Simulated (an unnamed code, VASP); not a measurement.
# LaC2 (I4/mmm): VASP beside the unnamed code, part 2 of 2

Aim: how closely do two programs agree when they are given the same cell, functional and k mesh? The cell is taken from a series of runs on this material, whose earlier steps may have relaxed, scaled, displaced or heated it; both programs get it as it stands.

VASP 6.6.1 and the unnamed code.

So far. Step 2 (unnamed code: single point, HSE06): The run ends at a pressure of 1.71 GPa, with forces up to 0.81 eV/Å.

## 3. VASP: single point, HSE06

Level of this step: HSE06; plane waves and PAW (La, C) (VASP).

The same cell, functional, mesh and smearing now go to VASP, with its own data sets.

Lines of VASP's logs that name or quote its potential files are left out.

The run reads the wave functions of an earlier VASP run, which isn't shown here.

INCAR reads:

```
SYSTEM = LaC2
PREC = Accurate
ENCUT = 520
EDIFF = 1E-06
NELM = 100
ISMEAR = -1
SIGMA = 0.05
LREAL = .FALSE.
ALGO = Normal
LHFCALC = .TRUE.
AEXX = 0.25
GGA = PE
HFSCREEN = 0.208
LASPH = .TRUE.
NBANDS = 15
PRECFOCK = Fast
LORBIT = 11
LWAVE = .FALSE.
LCHARG = .FALSE.
KPAR = 8
ISIF = 2
```

POSCAR reads:

```
LaC2
1.0
   -1.9459569395      1.9459569395      3.2643639422
    1.9459569395     -1.9459569395      3.2643639422
    1.9459569395      1.9459569395     -3.2643639422
La C
1 2
Direct
    0.0000000000      0.0000000000      0.0000000000
    0.4009209690      0.4009209690      0.0000000000
    0.5990790310      0.5990790310      0.0000000000
```

KPOINTS reads:

```
Automatic mesh
0
Gamma
8 8 8
0 0 0
```

PAW data sets: La and C (PBE family, release 64).

The run is started by

```bash
$ mpirun -np 8 vasp_std
```

Numbers of over 12 decimals in the logs are rounded to 6 here.

The log of the run:

```text
[banner, memory and clock lines left out]
running    8 mpi-ranks, on    1 nodes
 distrk:  each k-point on    1 cores,    8 groups
 distr:  one band on    1 cores,    1 groups

 POSCAR found type information on POSCAR LaC
 POSCAR found :  2 types and       3 ions
|                                                                             |
|           W    W    AA    RRRRR   N    N  II  N    N   GGGG   !!!           |
|           W    W   A  A   R    R  NN   N  II  NN   N  G    G  !!!           |
|           W    W  A    A  R    R  N N  N  II  N N  N  G       !!!           |
|           W WW W  AAAAAA  RRRRR   N  N N  II  N  N N  G  GGG   !            |
|           WW  WW  A    A  R   R   N   NN  II  N   NN  G    G                |
|           W    W  A    A  R    R  N    N  II  N    N   GGGG   !!!           |
|                                                                             |
|     For optimal performance we recommend to set                             |
|       NCORE = 2 up to number-of-cores-per-socket                            |
|     NCORE specifies how many cores store one orbital (NPAR=cpu/NCORE).      |
|     This setting can greatly improve the performance of VASP for DFT.       |
|     The default, NCORE=1 might be grossly inefficient on modern             |
|     multi-core architectures or massively parallel machines. Do your        |
|     Unfortunately you need to use the default for GW and RPA                |
|     calculations (for HF NCORE is supported but not extensively tested      |
|     yet).                                                                   |
|                                                                             |

 LDA part: xc-table for (Slater+PW92), standard interpolation
 found WAVECAR, reading the header
 POSCAR, INCAR and KPOINTS ok, starting setup
 FFT: planning ... GRIDC
 FFT: planning ... GRID_SOFT
 FFT: planning ... GRID
 reading WAVECAR
 the WAVECAR file was read successfully
 initial charge from wavefunction
 entering main loop
       N       E                     dE             d eps       ncg     rms          rms(c)
DAV:   1    -0.268179409474E+02   -0.26818E+02   -0.11337E+00  3071   0.159E+01    0.734E-01
DAV:   2    -0.268187307019E+02   -0.78975E-03   -0.27647E-02  2988   0.157E+00    0.439E-01
DAV:   3    -0.268154656371E+02    0.32651E-02   -0.84559E-03  3120   0.885E-01    0.246E-01
DAV:   4    -0.268150080794E+02    0.45756E-03   -0.21623E-03  3312   0.452E-01    0.144E-01
DAV:   5    -0.268149127630E+02    0.95316E-04   -0.29779E-04  3248   0.160E-01    0.838E-02
DAV:   6    -0.268148887962E+02    0.23967E-04   -0.59232E-05  3124   0.634E-02    0.474E-02
DAV:   7    -0.268148848798E+02    0.39164E-05   -0.12022E-05  2806   0.295E-02    0.271E-02
DAV:   8    -0.268148848263E+02    0.53503E-07   -0.16956E-06  2111   0.156E-02
   1 F= -.26814885E+02 E0= -.26812454E+02  d E =-.486096E-02
```

Parts of OUTCAR (step 3):

```text
ion  position               nearest neighbor table
   1  0.000  0.000  0.000-   2 2.62   3 2.62   3 2.83   2 2.83   3 2.83   3 2.83   3 2.83   2 2.83
                             2 2.83   2 2.83
   2  0.401  0.401  0.000-   3 1.29   1 2.62   1 2.83   1 2.83   1 2.83   1 2.83
   3  0.599  0.599  0.000-   2 1.29   1 2.62   1 2.83   1 2.83   1 2.83   1 2.83

  LATTYP: Found a body centered tetragonal cell.
 ALAT       =     3.8919138790
 C/A-ratio  =     1.6775108821

 Subroutine GETGRP returns: Found 16 space group operations
 (whereof 16 operations were pure point group operations)

The static configuration has the point symmetry D_4h.

 Found     59 irreducible k-points:

   k-points           NKPTS =     59   k-points in BZ     NKDIM =    512   number of bands    NBANDS=     15

   dimension x,y,z NGX =    32 NGY =   32 NGZ =   32
   dimension x,y,z NGXF=    64 NGYF=   64 NGZF=   64

   ENCUT  =  520.0 eV  38.22 Ry    6.18 a.u.   7.94  7.94  7.94*2*pi/ulx,y,z

   NELECT =      19.0000    total number of electrons

 k-points in reciprocal lattice and weights: Automatic mesh
   0.00000000  0.00000000  0.00000000       0.002
   0.12500000 -0.00000000  0.00000000       0.016
   0.25000000 -0.00000000  0.00000000       0.016
   0.37500000  0.00000000 -0.00000000       0.016
   0.50000000 -0.00000000  0.00000000       0.008
   0.12500000  0.12500000  0.00000000       0.016
   0.25000000  0.12500000  0.00000000       0.031
   0.37500000  0.12500000 -0.00000000       0.031
   0.50000000  0.12500000  0.00000000       0.031
[...]
-0.37500000 -0.37500000  0.37500000       0.004
   0.50000000  0.50000000  0.50000000       0.002

  exchange ACFDT corr.  =         0.00000000  see jH, gK, PRB 81, 115126

 average (electrostatic) potential at core
       1 -92.9170       2 -43.1584       3 -43.1584

 E-fermi :   7.8126

 k-point     1 :       0.0000    0.0000    0.0000
  band No.  band energies     occupation
    ...
      7       1.5891      2.00000
      8       3.8156      2.00000
      9       3.8156      2.00000
     10       7.6325      1.94686
     11       7.6325      1.94686
     12       8.5164      0.00000
     13      10.8318      0.00000
     14      11.3442      0.00000
     15      11.8340      0.00000

 k-point     2 :       0.1250   -0.0000    0.0000
  band No.  band energies     occupation
    ...
      6       0.8339      2.00000
      7       2.3294      2.00000
      8       3.5014      2.00000
      9       3.5143      2.00000
     10       7.7223      1.71755
     11       7.8974      0.30991
     12       8.8114      0.00000
     13      11.3430      0.00000
     14      11.6346      0.00000
     15      11.8258      0.00000

 k-point     3 :       0.2500   -0.0000    0.0000
  band No.  band energies     occupation
    ...
      5      -8.0916      2.00000
      6       0.2184      2.00000
      7       2.5042      2.00000
      8       2.8984      2.00000
      9       3.4697      2.00000
     10       8.1088      0.00533
     11       8.6215      0.00000
     12       9.6596      0.00000
     13      12.1112      0.00000
     14      12.2298      0.00000
    ...

  Total        0.9126930      0.9126930     -0.2251623      0.0000000     -0.0000000      0.0000000
  in kB       29.5740147     29.5740147     -7.2959404      0.0000000     -0.0000000      0.0000000
  external PRESSURE =      17.2840297 kB  Pullay stress =       0.0000000 kB

  energy-cutoff  :      520.00
  volume of cell :       49.45
      direct lattice vectors                 reciprocal lattice vectors
    -1.945956940  1.945956940  3.264363942     0.000000000  0.256942993  0.153169196
     1.945956940 -1.945956940  3.264363942     0.256942993  0.000000000  0.153169196
     1.945956940  1.945956940 -3.264363942     0.256942993  0.256942993  0.000000000

 POSITION                                       TOTAL-FORCE (eV/Angst)
 -----------------------------------------------------------------------------------
      0.00000      0.00000      0.00000         0.000000      0.000000     -0.000000
      0.00000      0.00000      2.61750        -0.000000     -0.000000      0.655387
      0.00000      0.00000      3.91122        -0.000000     -0.000000     -0.655387
 -----------------------------------------------------------------------------------
    total drift:                                0.000000      0.000000     -0.000002

  FREE ENERGIE OF THE ION-ELECTRON SYSTEM (eV)
  ---------------------------------------------------
  free  energy   TOTEN  =       -26.8148848263 eV

  energy  without entropy=      -26.8100238688  energy(sigma->0) =      -26.81245435

 total charge
# of ion       s       p       d       f       tot
--------------------------------------------------
    1        2.021   5.696   0.647   0.120   8.484
    2        0.930   1.573   0.000   0.000   2.503
    3        0.930   1.573   0.000   0.000   2.503
--------------------------------------------------
tot          3.881   8.842   0.647   0.120  13.491

[... 3 further parts left out ...]
```

This run has no spin polarisation. Its electron count is odd, so without a moment it is a metal by construction. The PAW data sets were made with PBE, which is usual practice but a small mismatch for other functionals.

## 4. Differences

Known differences besides the potentials themselves: exact exchange at q = 0 is treated differently, which shows on coarse meshes; VASP keeps PBE cores, the unnamed code makes them for the functional; the cutoff is 420 eV in the unnamed code and 520 eV in VASP; VASP takes a coarser grid for exact exchange (PRECFOCK = Fast). Total energies have different zeros and are not compared.

Both answers:

```csv
quantity,unnamed code,VASP,difference
pressure (GPa),1.71,1.73,-0.02
```

Forces (eV/Å; atoms numbered as in POSCAR):

| atom | unnamed code x, y, z | VASP x, y, z |
| --- | --- | --- |
| La1 | 0.000, 0.000, 0.000 | 0.000, 0.000, 0.000 |
| C2 | 0.000, 0.000, 0.808 | 0.000, 0.000, 0.655 |
| C3 | 0.000, 0.000, -0.808 | 0.000, 0.000, -0.655 |

The forces differ by 72 meV/Å r.m.s., which is 23.3 % of the r.m.s. force of 0.309 eV/Å (both taken over all components).

## 5. Summary of results

* r.m.s. force difference (single point, HSE06): 23 % of the r.m.s. force

In words: The r.m.s. force difference is 23 % of the r.m.s. force (single point, HSE06), beyond the 3 % picked in this series as the mark of a large difference. What causes the difference of the single point, HSE06 pair stays open here. Such differences can come from data sets, numerical settings and the points named under the comparisons, not from the functional's error against experiment.

[Lines on the potential files, build, host, timing and source positions are cut from VASP's logs without a mark.]

[Logs are printed without paths, hosts, clocks, repeated set-up lines and the standing remarks that a program may print on its own settings, such as how far it seeks lower states.]

[Hosts, paths, dates, database ids (printed as entryN), source tags and the programs' standing remarks are cut or masked in the printed files.]

[VASP runs that did not converge can be left out without a line of their own.]
